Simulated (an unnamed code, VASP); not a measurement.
# Cross-check of PtRh (Rh0.5Pt0.5, fcc solid solution) between VASP and the unnamed code

Aim: how closely do two programs agree when they are given the same cell, functional and k mesh? The cell is invented: As first built, before any earlier steps moved the atoms or strained the cell (in the runner's words): 2x2x2 conventional cells of the Rh type (32 atoms: 16 Rh, 16 Pt); Rh/Pt share their sites, the best of 600 random draws by like-pair counts in two shells; start lattice by linear mixing of the end members' cells; atoms moved at random by 0.02 A. It may not be a known or stable phase. Of the first pair: The structure shown is the start of the unnamed-code relaxation below; VASP solves that cell, so the two are compared at the walk's first step.

Calculated with the unnamed code; plane waves, with VASP 6.6.1 beside it; PBE with D3(BJ).

**1. The structure**

The cell holds 32 atoms: 16 Rh and 16 Pt. Cell: a = 7.802 Å, b = 7.803 Å, c = 7.801 Å, α = 89.9°, β = 90.0°, γ = 90.0°. It derives from Rh (Rh type, space group 225), repeated 2×2×2. As first built, before any earlier steps moved the atoms or strained the cell (in the runner's words): 2x2x2 conventional cells of the Rh type (32 atoms: 16 Rh, 16 Pt); Rh/Pt share their sites, the best of 600 random draws by like-pair counts in two shells; start lattice by linear mixing of the end members' cells; atoms moved at random by 0.02 A.

**2. The unnamed code: relaxation, PBE with D3(BJ)**

The unnamed code runs on its default PAW (the set named soft_2) files.

The two programs are compared at the cell with which this relaxation starts, whose forces are those of its first step.

File input.yaml:

```yaml
crystal:
  lattice:
    - [7.80219, 0.00069, -0.00066]
    - [0.00069, 7.80254, 0.0062]
    - [-0.00066, 0.0062, 7.80053]
  atoms:
    - { symbol: Rh, position: [7.0e-05, 0.00178, 0.0027] }
    - { symbol: Rh, position: [7.0e-05, 0.252, 0.25291] }
    - { symbol: Rh, position: [0.24602, 0.24907, 0.00266] }
    - { symbol: Rh, position: [0.00259, 0.00157, 0.49871] }
    - { symbol: Rh, position: [0.24564, 0.00179, 0.74844] }
    - { symbol: Rh, position: [0.24582, 0.25116, 0.49804] }
    - { symbol: Rh, position: [0.99996, 0.74677, 0.25296] }
    - { symbol: Rh, position: [0.2457, 0.49723, 0.25522] }
    - { symbol: Rh, position: [0.0001, 0.49708, 0.49588] }
    - { symbol: Rh, position: [0.24579, 0.74757, 0.49792] }
    - { symbol: Rh, position: [0.75451, 0.25114, 0.00293] }
    - { symbol: Rh, position: [0.7542, 0.25353, 0.49825] }
    - { symbol: Rh, position: [0.75491, 0.49725, 0.25259] }
    - { symbol: Rh, position: [0.75429, 0.74763, 0.00293] }
    - { symbol: Rh, position: [0.50004, 0.49699, 0.49838] }
    - { symbol: Rh, position: [0.75251, 0.49704, 0.7485] }
    - { symbol: Pt, position: [0.24361, 0.00126, 0.25217] }
    - { symbol: Pt, position: [0.00028, 0.24938, 0.74852] }
    - { symbol: Pt, position: [0.99829, 0.49769, 0.00451] }
    - { symbol: Pt, position: [0.24642, 0.75, 0.00255] }
    - { symbol: Pt, position: [0.00033, 0.74974, 0.74857] }
    - { symbol: Pt, position: [0.2485, 0.49787, 0.74616] }
    - { symbol: Pt, position: [0.4998, 0.00131, 0.00049] }
    - { symbol: Pt, position: [0.50018, 0.25381, 0.25269] }
    - { symbol: Pt, position: [0.75607, 0.00107, 0.25034] }
    - { symbol: Pt, position: [0.49766, 0.00102, 0.50084] }
    - { symbol: Pt, position: [0.50039, 0.25159, 0.74835] }
    - { symbol: Pt, position: [0.7539, 0.00119, 0.75147] }
    - { symbol: Pt, position: [0.50288, 0.49754, 0.00212] }
    - { symbol: Pt, position: [0.50001, 0.74459, 0.25266] }
    - { symbol: Pt, position: [0.50026, 0.74713, 0.74839] }
    - { symbol: Pt, position: [0.75368, 0.74536, 0.49864] }
kpoints:
  mp_grid: { grid: [3, 3, 3] }
hamiltonian:
  xc: pbe
  dispersion: d3bj
scf:
  occupations: { method: methfessel_paxton, width: 0.15 }
output:
  forces: true
  stress: true
relax:
  f_tol: 0.02
  max_steps: 25
  cell: { stress_tol: 0.1 }
```

Launch:

```bash
> dft run input.yaml --threads 8 --pin off --max-ram 15360MiB --backend cpu --events-out ev --progress --plain --runs-dir out
```

Numbers of over 12 decimals in the logs are rounded to 6 here.

Log:

```text
The last accepted step is kept in <dir> (removed where the run ends without a failure and the disk answers)
Engine: dft, aarch64-unknown-linux-gnu
Pseudopotentials: kind: paw
Pseudopotential: Rh, paw, valence charge 17, recommended cutoff 420 eV (normal), Rh.paw
Pseudopotential: Pt, paw, valence charge 18, recommended cutoff 420 eV (normal), Pt.paw
Functional definition: PBE
  parameter kappa = 0.804
  parameter beta = 0.066725
  exchange = pbe_x(kappa = kappa, mu = beta*pi^2/3)
  correlation = pbe_c(beta = beta)
Crystal: 32 atoms, lattice volume = 474.872 Å³
Basis set: ecut = 420 eV, 9223 PW (Γ), exchange–correlation on 108×108×108 points (8 copies of the dense FFT grid, shifted against one another)
Bands: 336, of which v1, the nominal top of the filled ones, is band 280 counted from 1 (279 counted from 0)
Symmetry: 1 space group operations
Space group: P1 (ITA 1), of the structure as read, at distance tolerance 7.8e-5 Å
k-points: 14 of 27 (time reversal used)
Non-local potential: Rh, projectors of the file, l = 0: 3, l = 1: 2, l = 2: 2, l = 3: 1
Non-local potential: Pt, projectors of the file, l = 0: 3, l = 1: 2, l = 2: 2, l = 3: 1
PAW form: soft (Blöchl's): semilocal exchange-correlation on the pseudo side does not see the compensation charge
PAW one-centre angular grid: Rh, 590 points (default); XC on 64 Gauss nodes
PAW one-centre angular grid: Pt, 590 points (default); XC on 64 Gauss nodes
Initial density: superposition of atomic densities (neutral atoms: chi_scale 0, normalization atom), corrected by the library's trained network
Initial wavefunctions: pseudopotential atomic-orbital guess
Functional: x = pbe(κ = 0.804, μ = 0.219515), c = pbe(β = 0.066725)
SCF iter   1: F=—  HF=-302837.231098 eV  |F-HF|=—  |Δ(HF+E_count)|=         —  Δρ=8.89e-3  dr2=1.98e-1  ethr=1.77e-3  ⟨swp⟩=5.0  Hψ=14740  notcnv=0  defer=207
preconditioner: auto → Kerker (q_TF=auto, 2.804 Å⁻¹)  [metal: Δε(μ)=0.004 eV  Ē_g=7.249 eV  σ=0.150 eV  W_gap=0.02  n_scr=178 (ndim 8)  ℏωp=29.7 eV  f_vac=0.000  D(μ)=50.26/eV (n_scr^D=690)]
SCF iter   2: F=—  HF=-302837.247258 eV  |F-HF|=—  |Δ(HF+E_count)|=   1.62e-2  S|Δr|=    0.00e0  Δρ=4.52e-3  dr2=5.43e-2  ethr=3.54e-5  ⟨swp⟩=2.0  Hψ=6551  notcnv=0  defer=209
SCF iter   3: F=—  HF=-302837.246597 eV  |F-HF|=—  |Δ(HF+E_count)|=   6.62e-4  S|Δr|=    0.00e0  Δρ=3.82e-4  dr2=1.38e-3  ethr=9.69e-6  ⟨swp⟩=1.0  Hψ=4287  notcnv=0  defer=209
SCF iter   4: F=—  HF=-302837.246564 eV  |F-HF|=—  |Δ(HF+E_count)|=   3.28e-5  S|Δr|=    0.00e0  Δρ=1.20e-4  dr2=2.60e-4  ethr=2.46e-7  ⟨swp⟩=1.9  Hψ=4462  notcnv=0  defer=209
SCF iter   5: F=—  HF=-302837.246518 eV  |F-HF|=—  |Δ(HF+E_count)|=   4.56e-5  S|Δr|=    0.00e0  Δρ=3.62e-5  dr2=2.59e-5  ethr=4.65e-8  ⟨swp⟩=1.1  Hψ=4288  notcnv=0  defer=209
SCF iter   6: F=—  HF=-302837.248682 eV  |F-HF|=—  |Δ(HF+E_count)|=   2.16e-3  S|Δr|=    0.00e0  Δρ=1.10e-5  dr2=9.39e-7  ethr=4.62e-9  ⟨swp⟩=2.6  Hψ=6109  notcnv=0  defer=209
SCF iter   7: F=-302837.248682 eV  HF=-302837.248682 eV  |F-HF|=6.52e-8  |Δ(HF+E_count)|=   3.49e-8  S|Δr|=    0.00e0  Δρ=3.58e-6  dr2=9.05e-8  ethr=1.79e-11  ⟨swp⟩=3.1  Hψ=12745  notcnv=0
SCF 1 converged in 7 iterations: F = -302837.248682 eV  dr2 = 9.05e-8
  greatest PAW one-centre occupation: 1.000 electrons in one spin orbital (limit 2), on the Pt atom at site 17 (counted from 0), in its partial waves of l = 0
relax step   1: F+E_penalty+E_count = -302837.24868181 eV  Δ(F+E_penalty+E_count) = +0.000e0 eV  max|allowed force component| = 1.835e-2 eV/Å  Δτ_max = 0.0000 Å  P = -7.815 GPa  Ω = 474.872 Å³  (7 SCF iters, dr2 threshold 1.00e-7 eV, accepted)
[...]
relax step   4: F+E_penalty+E_count = -302837.61792482 eV  Δ(F+E_penalty+E_count) = -6.154e-3 eV  max|allowed force component| = 1.528e-3 eV/Å  Δτ_max = 0.0009 Å  P = -0.004 GPa  Ω = 460.546 Å³  energy of the carried Pulay correction = +8.199e-3 eV  (5 SCF iters, dr2 threshold 2.51e-6 eV, accepted)
[...]
relax step   5: F+E_penalty+E_count = -302837.60909682 eV  Δ(F+E_penalty+E_count) = +8.828e-3 eV  max|allowed force component| = 1.563e-3 eV/Å  Δτ_max = 0.0000 Å  P = +0.007 GPa  Ω = 460.546 Å³  stress off target by 7.97e-3 GPa  SCF on the basis re-selected at this cell (its energy is not comparable with the rows above)  (5 SCF iters)
basis re-selected at this cell: Δ(F+E_penalty+E_count) = +8.828e-3 eV, ΔP = +0.011 GPa vs the last step (what re-selecting the basis moved, of the pressure what is left beyond the Pulay correction that the steps carried, after the strain that the cell walked since its last selection, with what the two solves' SCF thresholds leave and, on support functions, any second-order correction that the steps lacked; it is no m [...]
SCF converged after 5 iterations
Stability not checked: this state was not tested for a lower state beside it, because cold or Methfessel-Paxton smearing, or corrected tetrahedra, fill the levels in a way that the test cannot read (fill_not_monotonic; see scf.lower_state_search)
Free energy (F): -302837.609097 eV
Harris-Foulkes:  -302837.609097 eV  (|F-HF|=6.40e-10)
Internal energy: -302837.640532 eV  (E = F + TS)
E sigma→0 (E₀):  -302837.616956 eV
Entropy (-TS):   0.031435 eV (0.982 meV/atom)
Fermi energy:    23.045974 eV
Step filling:    the computed levels leave a gap of 0.0001 eV = 0.0 smearing widths at the electron count; against every level under it full and every level over it empty, smearing changes F+E_penalty+E_count by +6.648 meV and its σ→0 estimate by -1.211 meV
--- Per-component energies (eV) ---
  E_band       = -3397.208303
  E_kinetic    = 19395.306058
  E_local      = -48360.727113  (includes V_loc(G=0)·N_el)
  E_nonlocal   = 8868.105211
  E_hartree    = 17488.695018
  E_xc         = -7750.186888
  E_vxc        = -9317.932394  (∫ρ·V_xc dr)
  E_paw        = -208656.915147  (= ΣΔE_a)
  E_vpaw       = -8959.364897  (= ΣTr[D̂ρ^β])
  E_aug_tail   = 0.016745  (compensation charges beyond the density's cutoff)
  E_ewald      = -83799.079064
  E_disp       = -22.855351  (pairwise vdW)
  E_smearing   = 0.031435  (= −TS)
  E_closure    = -0.000000  (closes the sum)
  Σ components = -302837.609097   (vs F -302837.609097, Δ=0.00e0)
--- Forces (eV/Å), atoms counted from 1 ---
  atom   1  Rh     0.00019781    -0.00039923     0.00076001
  atom   2  Rh     0.00018709    -0.00056405    -0.00043227
  atom   3  Rh     0.00010875     0.00048957    -0.00105101
  atom   4  Rh    -0.00059163    -0.00064991    -0.00030590
  atom   5  Rh     0.00031436    -0.00008082     0.00023252
  atom   6  Rh     0.00014543    -0.00032214     0.00060126
  atom   7  Rh     0.00026306     0.00101503    -0.00002983
  atom   8  Rh     0.00082198     0.00042100    -0.00084647
  atom   9  Rh    -0.00019951     0.00025168     0.00027202
  atom  10  Rh     0.00012914     0.00028310     0.00003906
  atom  11  Rh    -0.00018932     0.00000969    -0.00058967
  atom  12  Rh    -0.00067800    -0.00056757     0.00049726
  atom  13  Rh    -0.00023902     0.00022988    -0.00024436
  atom  14  Rh    -0.00009313     0.00022032    -0.00068812
  atom  15  Rh    -0.00002726    -0.00005343    -0.00050069
  atom  16  Rh     0.00044559    -0.00003023     0.00058210
  atom  17  Pt     0.00063489    -0.00010100    -0.00032026
  atom  18  Pt     0.00002520     0.00028605     0.00051002
  atom  19  Pt     0.00017151     0.00018505    -0.00045499
  atom  20  Pt     0.00025889    -0.00027000    -0.00117266
  atom  21  Pt     0.00006129    -0.00004834     0.00058038
  atom  22  Pt    -0.00012618     0.00018582     0.00103643
  atom  23  Pt     0.00012819    -0.00011668     0.00102471
  atom  24  Pt    -0.00030498    -0.00112449    -0.00034292
  atom  25  Pt    -0.00120044    -0.00027257     0.00060018
  atom  26  Pt     0.00063286    -0.00058003    -0.00096750
  atom  27  Pt    -0.00013669    -0.00061669     0.00041985
  atom  28  Pt    -0.00033464    -0.00024134    -0.00026493
  atom  29  Pt    -0.00005318     0.00003689     0.00027628
  atom  30  Pt    -0.00013965     0.00156299    -0.00024805
  atom  31  Pt     0.00007326     0.00093294     0.00044969
  atom  32  Pt    -0.00028607    -0.00007128     0.00057780
  max |Σ_I F_I| component: 4.32e-7 eV/Å
--- Stress (GPa, compression-positive) ---
        0.006696      -0.000116       0.000401
       -0.000116       0.007161       0.001138
        0.000401       0.001138       0.006320
  P = ⅓ Tr σ = 0.0067 GPa (0.067 kbar)
--- Relaxed structure (4 steps of the walk, 3 accepted, 1 SCFs on fresh bases) ---
  F+E_penalty+E_count = -302837.60909682 eV   max|allowed force component| = 1.563e-3 eV/Å   (the final SCF, on the basis selected at the relaxed cell)
  cell:  # Å, volume = 460.5463 Å³
    - [7.722656, 0.000326908, -2.109633738766269e-5]
    - [0.000327367, 7.723112, 0.0059332]
    - [-2.143521757550003e-5, 0.00593275, 7.721728]
  atoms:
    - { symbol: Rh, position: [2.5154252430741488e-5, 0.00180267, 0.00270631] }
    - { symbol: Rh, position: [6.327413562384582e-5, 0.251884, 0.252889] }
    - { symbol: Rh, position: [0.246171, 0.249160, 0.00256914] }
    - { symbol: Rh, position: [0.00250826, 0.00140087, 0.498844] }
    - { symbol: Rh, position: [0.245794, 0.0016373, 0.748478] }
    - { symbol: Rh, position: [0.245856, 0.251193, 0.498157] }
    - { symbol: Rh, position: [1.000036, 0.746874, 0.252848] }
    - { symbol: Rh, position: [0.245901, 0.497347, 0.255028] }
    - { symbol: Rh, position: [0.000171216, 0.497117, 0.495854] }
    - { symbol: Rh, position: [0.245897, 0.747523, 0.498045] }
    - { symbol: Rh, position: [0.754399, 0.251132, 0.00283178] }
    - { symbol: Rh, position: [0.754048, 0.253497, 0.498344] }
    - { symbol: Rh, position: [0.754725, 0.497204, 0.252513] }
    - { symbol: Rh, position: [0.754218, 0.747691, 0.0029265] }
    - { symbol: Rh, position: [0.500110, 0.497106, 0.498401] }
    - { symbol: Rh, position: [0.752414, 0.497131, 0.748586] }
    - { symbol: Pt, position: [0.243701, 0.00123638, 0.252133] }
    - { symbol: Pt, position: [0.000252399, 0.249322, 0.748615] }
    - { symbol: Pt, position: [0.998343, 0.497760, 0.00453146] }
    - { symbol: Pt, position: [0.246579, 0.750092, 0.00243889] }
    - { symbol: Pt, position: [0.000283753, 0.749699, 0.748692] }
    - { symbol: Pt, position: [0.248508, 0.497852, 0.746264] }
    - { symbol: Pt, position: [0.499953, 0.00131558, 0.000456114] }
    - { symbol: Pt, position: [0.500062, 0.253645, 0.252610] }
    - { symbol: Pt, position: [0.755956, 0.00103452, 0.250426] }
    - { symbol: Pt, position: [0.497639, 0.00097021, 0.500769] }
    - { symbol: Pt, position: [0.500328, 0.251482, 0.748366] }
    - { symbol: Pt, position: [0.753776, 0.00113339, 0.751331] }
    - { symbol: Pt, position: [0.502807, 0.497627, 0.00212221] }
    - { symbol: Pt, position: [0.500007, 0.744832, 0.252564] }
    - { symbol: Pt, position: [0.500290, 0.747191, 0.748419] }
    - { symbol: Pt, position: [0.753658, 0.745256, 0.498732] }
```

Elapsed: 6.3 min, on 8 threads of Arm Neoverse N1, shared host; peak memory 6.2 GiB.

**3. VASP: single point, PBE with D3(BJ), start cell, pair 1**

The same cell, functional, mesh and smearing now go to VASP, with its own data sets.

Lines of VASP's logs that name or quote its potential files are left out.

File INCAR:

```
SYSTEM = PtRh
PREC = Accurate
ENCUT = 400
EDIFF = 1E-06
NELM = 120
ISMEAR = 1
SIGMA = 0.15
LREAL = Auto
ALGO = Normal
GGA = PE
IVDW = 12
NBANDS = 232
LASPH = .TRUE.
LORBIT = 11
LWAVE = .FALSE.
LCHARG = .FALSE.
ISIF = 2
GGA_COMPAT = .FALSE.
KPAR = 4
```

File POSCAR:

```
PtRh
1.0
    7.8021900000      0.0006900000     -0.0006600000
    0.0006900000      7.8025400000      0.0062000000
   -0.0006600000      0.0062000000      7.8005300000
Rh Pt
16 16
Direct
    0.0000641559      0.0017793172      0.0027035356
    0.0000760097      0.2519989518      0.2529107197
    0.2460244997      0.2490745034      0.0026559880
    0.0025926142      0.0015643902      0.4987086790
    0.2456352300      0.0017930271      0.7484428625
    0.2458227001      0.2511544332      0.4980437336
    0.9999566378      0.7467749825      0.2529610125
    0.2457034960      0.4972288611      0.2552235996
    0.0001005220      0.4970849853      0.4958788876
    0.2457916050      0.7475698054      0.4979183837
    0.7545097778      0.2511440164      0.0029281194
    0.7542054102      0.2535315985      0.4982515136
    0.7549064564      0.4972500074      0.2525873611
    0.7542864331      0.7476362019      0.0029308886
    0.5000372986      0.4969875197      0.4983826358
    0.7525132119      0.4970355873      0.7485023502
    0.2436066744      0.0012647757      0.2521691396
    0.0002847860      0.2493750725      0.7485201727
    0.9982914498      0.4976947536      0.0045090737
    0.2464159658      0.7500011722      0.0025527275
    0.0003302583      0.7497377304      0.7485711668
    0.2485006059      0.4978638130      0.7461643318
    0.4997954955      0.0013139444      0.0004899306
    0.5001790071      0.2538132667      0.2526951984
    0.7560652187      0.0010671142      0.2503409880
    0.4976589716      0.0010190789      0.5008406014
    0.5003877527      0.2515866535      0.7483556141
    0.7539030898      0.0011945690      0.7514733191
    0.5028790763      0.4975354002      0.0021212893
    0.5000074327      0.7445893873      0.2526640563
    0.5002542125      0.7471304010      0.7483847840
    0.7536749050      0.7453583552      0.4986425542
```

File KPOINTS:

```
Automatic mesh
0
Gamma
3 3 3
0 0 0
```

The projector-augmented-wave data sets are Rh_pv and Pt (PBE family, release 64).

Launch:

```bash
> mpirun -np 4 vasp_std
```

Log:

```text
[banner, memory and clock lines left out]
running    4 mpi-ranks, on    1 nodes
[...]
LDA part: xc-table for (Slater+PW92), standard interpolation
 POSCAR, INCAR and KPOINTS ok, starting setup
[...]
entering main loop
       N       E                     dE             d eps       ncg     rms          rms(c)
DAV:   1     0.411574520062E+04    0.41157E+04   -0.19698E+05  7328   0.153E+03
DAV:   2     0.203993471985E+02   -0.40953E+04   -0.39463E+04  6928   0.480E+02
DAV:   3    -0.219590877624E+03   -0.23999E+03   -0.21573E+03  7776   0.106E+02
DAV:   4    -0.230827066669E+03   -0.11236E+02   -0.10916E+02  7392   0.203E+01
[...]
DAV:  24    -0.214334507235E+03    0.11936E-05   -0.10007E-05  6824   0.176E-02    0.179E-02
DAV:  25    -0.214334505799E+03    0.14358E-05   -0.44003E-06  4776   0.128E-02    0.110E-02
DAV:  26    -0.214334505192E+03    0.60653E-06   -0.23677E-06  3936   0.913E-03
   1 F= -.23646566E+03 E0= -.23647661E+03  d E =0.328518E-01
```

OUTCAR, selected parts (step 3):

```text
 Edisp (eV)  -22.13116

  Total     -25.64490   -25.62394   -25.61314    -0.04312    -0.02920     0.04881
  in kB     -86.52372   -86.45300   -86.41657    -0.14548    -0.09853     0.16468
  external pressure =      -86.46 kB  Pullay stress =        0.00 kB

 POSITION                                       TOTAL-FORCE (eV/Angst)
 -----------------------------------------------------------------------------------
      0.00050      0.01390      0.02110        -0.003382      0.003993      0.007624
      0.00060      1.96780      1.97440        -0.002201     -0.000381      0.001480
      1.91970      1.94360      0.02210         0.001314      0.003388      0.000408
      0.01990      0.01530      3.89020         0.003526     -0.005383      0.003000
      1.91600      0.01880      5.83810         0.000012     -0.005058     -0.003350
      1.91780      1.96290      3.88640        -0.003615      0.004891      0.003387
      7.80220      5.82900      1.97720         0.002854     -0.001894     -0.003226
      1.91720      3.88140      1.99380         0.001637      0.003297     -0.001708
      0.00080      3.88160      3.87120         0.003804      0.000641     -0.010827
      1.91790      5.83620      3.88850         0.000182     -0.002987      0.003014
      5.88700      1.96010      0.02390         0.004151      0.001646     -0.001718
      5.88430      1.98180      3.88770        -0.003406      0.004706      0.000983
      5.89010      3.88190      1.97290         0.001923     -0.003910     -0.002287
      5.88560      5.83400      0.02700         0.003243     -0.000005      0.003427
[...]
-----------------------------------------------------------------------------------
    total drift:                               -0.005940      0.005838      0.004805

  FREE ENERGIE OF THE ION-ELECTRON SYSTEM (eV)
  ---------------------------------------------------
  free  energy   TOTEN  =      -236.4656630806 eV

  energy  without entropy=     -236.4985148449  energy(sigma->0) =     -236.47661367

[... 3 further parts left out ...]
[key lines of the parts left out:]
E-fermi :  11.1130
```

Dispersion corrections of this kind ignore metallic screening and tend to overbind metals.

**4. Differences**

Known differences besides the potentials themselves: the data sets hold 560 valence electrons in the unnamed code (on its default PAW (the set named soft_2) files) and 400 in VASP; the cutoff is 420 eV in the unnamed code and 400 eV in VASP (PREC = Accurate, projectors in real space). Total energies have different zeros and are not compared.

The largest component of a force difference here is 9 meV/Å.

**5. The unnamed code: relaxation, PBE with D3(BJ)**

This run makes the geometry at which the two programs are then compared. The cell compared in this pair holds 460.55 Å³, against 474.87 Å³ for the pair before.

The structure compared here is the end of the unnamed-code relaxation.

This is the run of step 2 again, met here at its other cell.

[end of part 1 of 2]

[Lines on the potential files, build, host, timing and source positions are cut from VASP's logs without a mark.]

[Logs are printed without paths, hosts, clocks, repeated set-up lines and the standing remarks that a program may print on its own settings, such as how far it seeks lower states.]

[Hosts, paths, dates, database ids (printed as entryN), source tags and the programs' standing remarks are cut or masked in the printed files.]

[VASP runs that did not converge can be left out without a line of their own.]
